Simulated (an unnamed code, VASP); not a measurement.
# SnS2 (Berndtite-2T): VASP beside the unnamed code

One calculation is typed for both programs; each brings its own data sets and cutoff. How far apart do they land?

Program: the unnamed code. Level of theory: plane waves, with VASP 6.6.1 beside it; band structure at PBE0 and band structure at HSE06, spin-orbit coupling. Results are calculated unless marked as measured.

The database entry behind the starting cell differs from later determinations by our own check (c about 0.5 % short), so it need not match the best structure at ambient conditions.

## Step 1: Set-up

It takes space group P-3m1 (No. 164, trigonal). Conventional cell: a = 3.639 Å, b = 3.639 Å, c = 5.868 Å, α = 90.00°, β = 90.00°, γ = 120.00°. Sn has 6 S at 2.56 Å nearest. Nearest to S lie 3 Sn at 2.56 Å. Farther neighbours and most contacts between anions are not listed.

## Step 2: unnamed code: band structure, PBE0

The unnamed code runs on its default PAW (the set named soft_2) files.

The same path points are solved in both programs, so levels can be compared one by one.

File input.yaml:

```yaml
crystal:
  lattice:
    - [3.639, 0.0, 0.0]
    - [-1.8195, 3.1514664444, 0.0]
    - [0.0, 0.0, 5.868]
  atoms:
    - { symbol: Sn, position: [0.0, 0.0, 0.0] }
    - { symbol: S, position: [0.3333333333, 0.6666666667, 0.25] }
    - { symbol: S, position: [0.6666666667, 0.3333333333, 0.75] }
hamiltonian:
  xc: pbe0
  pseudopotentials: { kind: paw }
kpoints:
  mp_grid: { grid: [4, 4, 3] }
  band_path:
    path:
      - [0.0, 0.0, 0.0]
      - [0.4, 0.0, 0.0]
      - [0.4, 0.2, 0.0]
      - [0.2, 0.2, 0.0]
      - [0.06667, 0.06667, 0.0]
      - [0.0, 0.0, 0.1]
      - [0.0, 0.0, 0.5]
      - [0.4, 0.0, 0.5]
      - [0.4, 0.2, 0.5]
      - [0.2, 0.2, 0.5]
      - [0.5, 0.0, 0.4]
      - [0.5, 0.0, 0.3]
      - [0.33333, 0.33333, 0.0]
      - [0.33333, 0.33333, 0.5]
    npoints: 1
scf:
  occupations: { method: gaussian, width: 0.02 }
  n_extra_bands: 7
output:
  forces: true
  stress: true
  eigenvalues: true
```

Launch:

```
$ dft run input.yaml --threads 4 --pin off --max-ram 9216MiB --backend cpu --events-out ev --progress --plain --runs-dir out
```

Numbers of over 12 decimals in the logs are rounded to 6 here.

Log:

```text
Warning: output.stress: scf.convergence.dr2_threshold = 1e-7 eV (the SCF's general default) is looser than the 3e-10 eV advised for a printed stress (1e-10 eV for each atom of the cell: 3). What an SCF threshold leaves in a stress goes as its square root, and in the free energy as the threshold itself, and one threshold admits the most on a small cell: [figures from the program's tests cut] Set scf.convergence.dr2_threshold to 3e-10 eV or tighter. The threshold is an SCF's pass mark: one that does not reach it within its budget of iterations ends unconverged, or closes short of it on a stop that the run arms, and scf.convergence.dr2_threshold's page says what that costs each kind of run
Warning: output.stress: scf.exx.energy_threshold = 1e-6 eV is looser than the 3e-8 eV advised for a stress under a hybrid functional (1e-8 eV for each atom of the cell: 3). Every SCF of the exchange loop can meet its threshold on dr2 while the loop round them stops early: no threshold on dr2 bounds what that leaves in the stress. Set scf.exx.energy_threshold to 3e-8 eV or tighter. The threshold is the loop's pass mark: a loop that does not reach it within its budget of cycles ends unconverged, and scf.exx.energy_threshold's page has the law
scf.n_extra_bands = 7 over 13 filled bands (N_el = 26.0): the run solves 20 bands
Engine: dft, aarch64-unknown-linux-gnu
Pseudopotentials: kind: paw
Pseudopotential: Sn, paw, valence charge 14, recommended cutoff 420 eV (normal), Sn.paw
Pseudopotential: S, paw, valence charge 6, recommended cutoff 420 eV (normal), S.paw
Functional definition: PBE0
  parameter a = 0.25
  parameter kappa = 0.804
  parameter beta = 0.066725
  exchange = (1 - a)*pbe_x(kappa = kappa, mu = beta*pi^2/3) + a*exact_x
  correlation = pbe_c(beta = beta)
Crystal: 3 atoms, lattice volume = 67.295 Å³
Basis set: ecut = 420 eV, 1315 PW (Γ), exchange–correlation on 50×50×80 points (8 copies of the dense FFT grid, shifted against one another)
Bands: 20, of which v1, the nominal top of the filled ones, is band 13 counted from 1 (12 counted from 0)
Symmetry: 12 space group operations
Space group: P-3m1 (ITA 164), of the structure as read, at distance tolerance 4.1e-5 Å
k-points: 9 of 48
Non-local potential: Sn, projectors of the file, l = 0: 2, l = 1: 2, l = 2: 2, l = 3: 2
Non-local potential: S, projectors of the file, l = 0: 2, l = 1: 2, l = 2: 2
PAW form: soft (Blöchl's): semilocal exchange-correlation on the pseudo side does not see the compensation charge
PAW frozen core: Sn, regenerated for the run's functional, and the local potential with it (the file was generated under x = pbe(κ = 0.804, μ = 0.219515), c = pbe(β = 0.066725))
PAW frozen core: S, regenerated for the run's functional, and the local potential with it (the file was generated under x = pbe(κ = 0.804, μ = 0.219515), c = pbe(β = 0.066725))
PAW one-centre angular grid: Sn, 590 points (default); XC on 64 Gauss nodes
PAW one-centre angular grid: S, 110 points (default); XC on 64 Gauss nodes
Initial density: superposition of atomic densities (neutral atoms: chi_scale 0, normalization atom), corrected by the library's trained network
Initial wavefunctions: pseudopotential atomic-orbital guess
Functional: x = pbe(κ = 0.804, μ = 0.219515), c = pbe(β = 0.066725), warm-up for x = 0.75 pbe(κ = 0.804, μ = 0.219515) + 0.25 exact, c = pbe(β = 0.066725)
SCF iter   1: F=—  HF=-7829.319369 eV  |F-HF|=—  |Δ(HF+E_count)|=         —  Δρ=1.33e-3  dr2=1.21e-3  ethr=1.77e-3  ⟨swp⟩=13.8  Hψ=955  notcnv=0
preconditioner: auto → none  [insulator: Δε(μ)=1.424 eV  Ē_g=17.800 eV  σ=0.020 eV  W_gap=1.00  n_scr=22 (ndim 8)  ℏωp=23.1 eV  f_vac=0.022  D(μ)=0.00/eV (n_scr^D=0)]
SCF iter   2: F=—  HF=-7829.319712 eV  |F-HF|=—  |Δ(HF+E_count)|=   3.43e-4  Δρ=7.42e-4  dr2=2.89e-4  ethr=4.64e-6  ⟨swp⟩=5.1  Hψ=593  notcnv=0  defer=5
SCF iter   3: F=-7829.319831 eV  HF=-7829.319836 eV  |F-HF|=5.48e-6  |Δ(HF+E_count)|=   1.24e-4  Δρ=3.92e-4  dr2=1.12e-4  ethr=1.11e-6  ⟨swp⟩=3.3  Hψ=361  notcnv=0  defer=1
SCF 1 stopped early in 3 iterations: F = -7829.319831 eV  dr2 = 1.12e-4
  greatest PAW one-centre occupation: 0.993 electrons in one spin orbital (limit 2), on the Sn atom at site 0 (counted from 0), in its partial waves of l = 2
Initial density: handed on by an earlier stage of this run
Initial wavefunctions: those handed on with the density
Functional: x = 0.75 pbe(κ = 0.804, μ = 0.219515) + 0.25 exact, c = pbe(β = 0.066725)
Frozen-core exchange: fock
SCF iter   1: F=—  HF=-7834.216199 eV  |F-HF|=—  |Δ(HF+E_count)|=         —  Δρ=6.06e-3  dr2=1.75e-2  ethr=4.31e-6  ⟨swp⟩=7.1  Hψ=885  notcnv=0
preconditioner: auto → none  [insulator: Δε(μ)=2.995 eV  Ē_g=20.687 eV  σ=0.020 eV  W_gap=1.00  n_scr=22 (ndim 8)  ℏωp=23.1 eV  f_vac=0.023  D(μ)=0.00/eV (n_scr^D=0)]
SCF iter   2: F=—  HF=-7834.211761 eV  |F-HF|=—  |Δ(HF+E_count)|=   4.44e-3  Δρ=2.70e-3  dr2=5.01e-3  ethr=4.31e-6  ⟨swp⟩=4.0  Hψ=555  notcnv=0
SCF iter   3: F=—  HF=-7834.223806 eV  |F-HF|=—  |Δ(HF+E_count)|=   1.20e-2  Δρ=1.84e-3  dr2=2.54e-3  ethr=4.31e-6  ⟨swp⟩=4.0  Hψ=563  notcnv=0
iter 4 solved again at ethr=6.93e-8 eV; its pass at ethr=4.31e-6 eV (dr2=1.80e-5 eV) is discarded
SCF iter   4: F=—  HF=-7834.223101 eV  |F-HF|=—  |Δ(HF+E_count)|=   7.05e-4  Δρ=1.89e-4  dr2=9.43e-5  ethr=6.93e-8  ⟨swp⟩=3.0  Hψ=760  notcnv=0
SCF iter   5: F=—  HF=-7834.223445 eV  |F-HF|=—  |Δ(HF+E_count)|=   3.44e-4  Δρ=2.03e-4  dr2=5.15e-5  ethr=6.93e-8  ⟨swp⟩=4.0  Hψ=463  notcnv=0
SCF iter   6: F=-7834.223430 eV  HF=-7834.223433 eV  |F-HF|=2.51e-6  |Δ(HF+E_count)|=   1.27e-5  Δρ=3.91e-5  dr2=4.42e-6  ethr=6.93e-8  ⟨swp⟩=4.0  Hψ=373  notcnv=0
SCF 2 stopped early in 6 iterations: F = -7834.223430 eV  dr2 = 4.42e-6
  Residual-converged pass: ⟨swp⟩=4.3  Hψ=481  notcnv=0  max |occ|·‖R‖ = 6.2e-6 eV (tolerance 6.7e-6 eV)  dr2=4.49e-6  dr2_onsite=4.34e-8  max |Δocc| = 0.0e0
hybrid outer 1: dexx = +1.471e-2 eV, tail = 4.73e-5 eV
Frozen-core exchange: fock
SCF iter   1: F=—  HF=-7834.223306 eV  |F-HF|=—  |Δ(HF+E_count)|=         —  Δρ=2.22e-5  dr2=4.12e-7  ethr=9.10e-7  ⟨swp⟩=4.1  Hψ=430  notcnv=0
preconditioner: auto → none  [insulator: Δε(μ)=3.029 eV  Ē_g=20.740 eV  σ=0.020 eV  W_gap=1.00  n_scr=22 (ndim 8)  ℏωp=23.1 eV  f_vac=0.024  D(μ)=0.00/eV (n_scr^D=0)]
SCF iter   2: F=—  HF=-7834.223307 eV  |F-HF|=—  |Δ(HF+E_count)|=   7.61e-7  Δρ=1.43e-5  dr2=1.03e-7  ethr=1.29e-9  ⟨swp⟩=4.1  Hψ=510  notcnv=0
SCF iter   3: F=—  HF=-7834.223307 eV  |F-HF|=—  |Δ(HF+E_count)|=   2.39e-8  Δρ=5.81e-6  dr2=1.12e-8  ethr=3.36e-10  ⟨swp⟩=3.1  Hψ=350  notcnv=0
SCF iter   4: F=—  HF=-7834.223307 eV  |F-HF|=—  |Δ(HF+E_count)|=   3.54e-8  Δρ=1.60e-6  dr2=3.97e-9  ethr=2.73e-11  ⟨swp⟩=4.4  Hψ=532  notcnv=0  defer=1
SCF iter   5: F=-7834.223307 eV  HF=-7834.223307 eV  |F-HF|=1.36e-11  |Δ(HF+E_count)|=   1.32e-9  Δρ=2.56e-7  dr2=1.02e-10  ethr=1.43e-11  ⟨swp⟩=3.0  Hψ=335  notcnv=0
SCF 3 converged in 5 iterations: F = -7834.223307 eV  dr2 = 1.02e-10
  Residual-converged pass: ⟨swp⟩=3.8  Hψ=421  notcnv=0  max |occ|·‖R‖ = 5.4e-7 eV (tolerance 5.4e-7 eV)  dr2=1.02e-10  dr2_onsite=1.04e-11  max |Δocc| = 0.0e0
hybrid outer 2: dexx = +5.905e-7 eV, tail = 7.58e-9 eV, Δε = 2.34e-3 eV (about 5.14e-5 eV left of the loop's levels), ΔF = 5.48e-3 eV/Å (tail 5.61e-4)
NSCF: frozen V_eff on 14 k-points
hybrid SCF converged: 2 outer / 11 inner (+3 warm-up), last move |dexx| = 5.90e-7 eV, tail = 7.58e-9 eV
Stability not checked: this state was not tested for a lower state beside it, because the functional holds exact exchange (a hybrid, or Hartree-Fock), whose exchange loop this test does not read (fock_operator; see scf.lower_state_search)
Free energy (F): -7834.223307 eV
Frozen-core exchange: fock
Harris-Foulkes:  -7834.223307 eV  (|F-HF|=1.36e-11)
Internal energy: -7834.223307 eV  (E = F + TS)
E sigma→0 (E₀):  -7834.223307 eV
Fermi energy:    7.166277 eV
--- Per-component energies (eV) ---
  E_band       = -169.610472
  E_kinetic    = 400.571258
  E_local      = -1576.046053  (includes V_loc(G=0)·N_el)
  E_nonlocal   = 26.036151
  E_hartree    = 839.344689
  E_xc         = -440.617515
  E_vxc        = -207.897989  (∫ρ·V_xc dr)
  E_exx        = -69.938335  (= α·E_x^exact, valence–valence)
  E_paw        = -5414.012934  (= ΣΔE_a)
  E_vpaw       = -351.086490  (= ΣTr[D̂ρ^β])
  E_aug_tail   = 0.000002  (compensation charges beyond the density's cutoff)
  E_ewald      = -1599.657904
  E_core_change = 0.097335  (= ΣΔE_core)
  E_smearing   = -0.000000  (= −TS)
  E_closure    = 0.000000  (closes the sum)
  Σ components = -7834.223307   (vs F -7834.223307, Δ=0.00e0)
--- Forces (eV/Å), atoms counted from 1 ---
  atom   1  Sn     0.00000000     0.00000000     0.00000000
  atom   2  S      0.00000000     0.00000000    -0.29861078
  atom   3  S      0.00000000    -0.00000000     0.29861078
  max |Σ_I F_I| component: 5.55e-17 eV/Å
--- Stress (GPa, compression-positive) ---
        1.566740       0.000000       0.000000
        0.000000       1.566740      -0.000000
        0.000000      -0.000000       0.298001
  P = ⅓ Tr σ = 1.1438 GPa (11.438 kbar)
--- Band table (eV; the first three rows and the last of 9) ---
  k-point 0: bands = [... 9 lower, 4.9663, 5.3041, 5.3041, 5.6517, 9.3069, 10.9973, 12.9600, 12.9600, ... 3 higher]
  k-point 1: bands = [... 9 lower, 4.8878, 4.8878, 5.4220, 5.4220, 10.2900, 11.0721, 12.7350, 12.7350, ... 3 higher]
  k-point 2: bands = [... 9 lower, 3.3071, 3.6193, 5.4501, 5.5477, 9.9782, 12.1509, 13.7754, 13.8551, ... 3 higher]
  k-point 8: bands = [... 9 lower, 1.8361, 2.7289, 4.4841, 5.3345, 10.1319, 12.7598, 13.8181, 14.6752, ... 3 higher]
```

Wall time 22 s (4 threads of Arm Neoverse V2, shared host); peak memory 0.76 GiB; 80 s of CPU time.

## Step 3: VASP: band structure, PBE0

The same cell, functional, mesh and smearing now go to VASP, with its own data sets and cutoff.

Lines of VASP's logs that name or quote its potential files are left out.

The run reads the wave functions of an earlier VASP run, which isn't shown here.

File INCAR:

```
SYSTEM = SnS2
PREC = Accurate
ENCUT = 400
EDIFF = 1E-06
NELM = 100
ISMEAR = 0
SIGMA = 0.02
LREAL = .FALSE.
ALGO = Normal
LHFCALC = .TRUE.
AEXX = 0.25
GGA = PE
LASPH = .TRUE.
NBANDS = 19
PRECFOCK = Fast
HFRCUT = -1
LORBIT = 11
LWAVE = .FALSE.
LCHARG = .FALSE.
KPAR = 4
```

File POSCAR:

```
SnS2
1.0
    3.6390000000      0.0000000000      0.0000000000
   -1.8195000000      3.1514664444      0.0000000000
    0.0000000000      0.0000000000      5.8680000000
Sn S
1 2
Direct
    0.0000000000      0.0000000000      0.0000000000
    0.3333333333      0.6666666667      0.2500000000
    0.6666666667      0.3333333333      0.7500000000
```

File KPOINTS:

```
Automatic mesh
0
Gamma
4 4 3
0 0 0
```

File KPOINTS_OPT:

```
Line mode
6
Line-mode
Reciprocal
  0.00000000   0.00000000   0.00000000 GAMMA
  0.50000000   0.00000000   0.00000000 M

  0.50000000   0.00000000   0.00000000 M
  0.33333333   0.33333333   0.00000000 K

  0.33333333   0.33333333   0.00000000 K
  0.00000000   0.00000000   0.00000000 GAMMA

  0.00000000   0.00000000   0.00000000 GAMMA
  0.00000000   0.00000000   0.50000000 A

  0.00000000   0.00000000   0.50000000 A
  0.50000000   0.00000000   0.50000000 L

  0.50000000   0.00000000   0.50000000 L
  0.33333333   0.33333333   0.50000000 H

  0.33333333   0.33333333   0.50000000 H
  0.00000000   0.00000000   0.50000000 A

  0.50000000   0.00000000   0.50000000 L
  0.50000000   0.00000000   0.00000000 M

  0.33333333   0.33333333   0.00000000 K
  0.33333333   0.33333333   0.50000000 H
```

The projector-augmented-wave data sets are Sn_d and S (PBE family, release 64).

Launch:

```
$ mpirun -np 4 vasp_std
```

Log:

```text
[banner, memory and clock lines left out]
running    4 mpi-ranks, on    1 nodes
 distrk:  each k-point on    1 cores,    4 groups
 distr:  one band on    1 cores,    1 groups

 POSCAR found type information on POSCAR SnS
 POSCAR found :  2 types and       3 ions
 LDA part: xc-table for (Slater+PW92), standard interpolation
 found WAVECAR, reading the header
 POSCAR, INCAR and KPOINTS ok, starting setup
 FFT: planning ... GRIDC
 FFT: planning ... GRID_SOFT
 FFT: planning ... GRID
 HFRCUT set to (new)   9.170207
 reading WAVECAR
 the WAVECAR file was read successfully
 initial charge from wavefunction
 entering main loop
       N       E                     dE             d eps       ncg     rms          rms(c)
DAV:   1    -0.176553015160E+02   -0.17655E+02   -0.50771E-01   379   0.583E+00    0.154E+00
DAV:   2    -0.176680298102E+02   -0.12728E-01   -0.46558E-02   374   0.131E+00    0.103E+00
DAV:   3    -0.176672231445E+02    0.80667E-03   -0.36546E-03   528   0.445E-01    0.656E-01
DAV:   4    -0.176669488964E+02    0.27425E-03   -0.59024E-04   413   0.169E-01    0.379E-01
DAV:   5    -0.176668577196E+02    0.91177E-04   -0.98770E-05   391   0.826E-02    0.215E-01
DAV:   6    -0.176668223402E+02    0.35379E-04   -0.32886E-05   400   0.492E-02    0.119E-01
DAV:   7    -0.176668124786E+02    0.98616E-05   -0.12862E-05   408   0.264E-02    0.684E-02
DAV:   8    -0.176668095660E+02    0.29126E-05   -0.22838E-06   339   0.119E-02    0.411E-02
DAV:   9    -0.176668085873E+02    0.97872E-06   -0.54656E-07   198   0.704E-03
   1 F= -.17666809E+02 E0= -.17666809E+02  d E =-.602432E-16
 Start KPOINTS_OPT (optional k-point list driver)
k-point batch [1-9\54]
       N       E                     dE             ncg
DAV:   1     0.336364807936E+03   -0.42483E+04      351
DAV:   2    -0.165733352142E+04   -0.19937E+04      369
DAV:   3    -0.192133275630E+04   -0.26400E+03      399
DAV:   4    -0.193895115164E+04   -0.17618E+02      405
DAV:   5    -0.193936407537E+04   -0.41292E+00      491
DAV:   6    -0.193937052578E+04   -0.64504E-02      468
DAV:   7    -0.193937061421E+04   -0.88429E-04      521
DAV:   8    -0.193937061505E+04   -0.83550E-06      382
[...]
k-point batch [46-54\54]
       N       E                     dE             ncg
DAV:   1     0.905140791802E+02   -0.73096E+04      356
DAV:   2    -0.177894099048E+04   -0.18695E+04      359
DAV:   3    -0.199491906411E+04   -0.21598E+03      394
DAV:   4    -0.200432645697E+04   -0.94074E+01      443
DAV:   5    -0.200458032789E+04   -0.25387E+00      513
DAV:   6    -0.200458443572E+04   -0.41078E-02      484
DAV:   7    -0.200458449035E+04   -0.54628E-04      532
DAV:   8    -0.200458449084E+04   -0.49414E-06      393
```

Parts of OUTCAR (step 3):

```text
ion  position               nearest neighbor table
   1  0.000  0.000  0.000-   2 2.56   3 2.56   3 2.56   2 2.56   3 2.56   2 2.56
   2  0.333  0.667  0.250-   1 2.56   1 2.56   1 2.56
   3  0.667  0.333  0.750-   1 2.56   1 2.56   1 2.56

  LATTYP: Found a hexagonal cell.
 ALAT       =     3.6390000000
 C/A-ratio  =     1.6125309151

 Subroutine GETGRP returns: Found 12 space group operations
 (whereof 12 operations were pure point group operations)

The static configuration has the point symmetry D_3d.

 Found      9 irreducible k-points:

   k-points           NKPTS =      9   k-points in BZ     NKDIM =     48   number of bands    NBANDS=     19

   dimension x,y,z NGX =    24 NGY =   24 NGZ =   40
   dimension x,y,z NGXF=    48 NGYF=   48 NGZF=   80

   ENCUT  =  400.0 eV  29.40 Ry    5.42 a.u.   5.93  5.93  9.57*2*pi/ulx,y,z

   NELECT =      26.0000    total number of electrons

 k-points in reciprocal lattice and weights: Automatic mesh
   0.00000000  0.00000000  0.00000000       0.021
   0.25000000  0.00000000  0.00000000       0.125
   0.50000000  0.00000000  0.00000000       0.062
   0.25000000  0.25000000  0.00000000       0.125
   0.00000000  0.00000000  0.33333333       0.042
   0.25000000  0.00000000  0.33333333       0.125
   0.00000000  0.25000000  0.33333333       0.125
   0.50000000  0.00000000  0.33333333       0.125
   0.25000000  0.25000000  0.33333333       0.250

  exchange ACFDT corr.  =         0.00000000  see jH, gK, PRB 81, 115126

 average (electrostatic) potential at core
       1 -95.4112       2 -81.6590       3 -81.6590

 E-fermi :   3.9123

 k-point     1 :       0.0000    0.0000    0.0000
  band No.  band energies     occupation
    ...
      9       3.0987      2.00000
     10       3.0987      2.00000
     11       3.4338      2.00000
     12       3.4338      2.00000
     13       3.8046      2.00000
     14       7.4997      0.00000
     15       9.1896      0.00000
     16      11.1293      0.00000
     17      11.1293      0.00000
     18      14.6535      0.00000
    ...

 k-point     2 :       0.2500    0.0000    0.0000
  band No.  band energies     occupation
    ...
      9      -0.0007      2.00000
     10       1.4638      2.00000
     11       1.7565      2.00000
     12       3.5909      2.00000
     13       3.6778      2.00000
     14       8.1437      0.00000
     15      10.3272      0.00000
     16      11.9268      0.00000
     17      12.0148      0.00000
     18      12.8941      0.00000
    ...

 k-point     3 :       0.5000    0.0000    0.0000
  band No.  band energies     occupation
    ...
      9      -1.0100      2.00000
     10       0.7419      2.00000
     11       0.9930      2.00000
     12       2.7086      2.00000
     13       3.5231      2.00000
     14       7.1142      0.00000
     15      10.0590      0.00000
     16      11.4666      0.00000
     17      11.8456      0.00000
     18      13.5166      0.00000
    ...

  energy-cutoff  :      400.00
  volume of cell :       67.30
      direct lattice vectors                 reciprocal lattice vectors
     3.639000000  0.000000000  0.000000000     0.274800769  0.158656298  0.000000000
    -1.819500000  3.151466444  0.000000000     0.000000000  0.317312596  0.000000000
     0.000000000  0.000000000  5.868000000     0.000000000  0.000000000  0.170415815

 POSITION                                       TOTAL-FORCE (eV/Angst)
 -----------------------------------------------------------------------------------
      0.00000      0.00000      0.00000        -0.000000     -0.000000     -0.000000
     -0.00000      2.10098      1.46700         0.000000     -0.000000     -0.307421
      1.81950      1.05049      4.40100        -0.000000      0.000000      0.307421
 -----------------------------------------------------------------------------------
    total drift:                               -0.000002     -0.000002      0.000001

  FREE ENERGIE OF THE ION-ELECTRON SYSTEM (eV)
  ---------------------------------------------------
  free  energy   TOTEN  =       -17.6668085873 eV

  energy  without entropy=      -17.6668085873  energy(sigma->0) =      -17.66680859

 total charge
# of ion       s       p       d       tot
------------------------------------------
    1        0.993   1.067  10.168  12.228
    2        1.355   2.368   0.000   3.723
    3        1.355   2.368   0.000   3.723
--------------------------------------------------
tot          3.703   5.803  10.168  19.673

[... 3 further parts left out ...]
```

The k-mesh is coarse for unscreened exact exchange, which converges slowly with it. Spin-orbit coupling is off here; with elements this heavy it splits and shifts levels by tenths of an eV or more.

(Continued in part 2 of 2.)

[Lines on the potential files, build, host, timing and source positions are cut from VASP's logs without a mark.]

[Logs are printed without paths, hosts, clocks, repeated set-up lines and the standing remarks that a program may print on its own settings, such as how far it seeks lower states.]

[Hosts, paths, dates, database ids (printed as entryN), source tags and the programs' standing remarks are cut or masked in the printed files.]
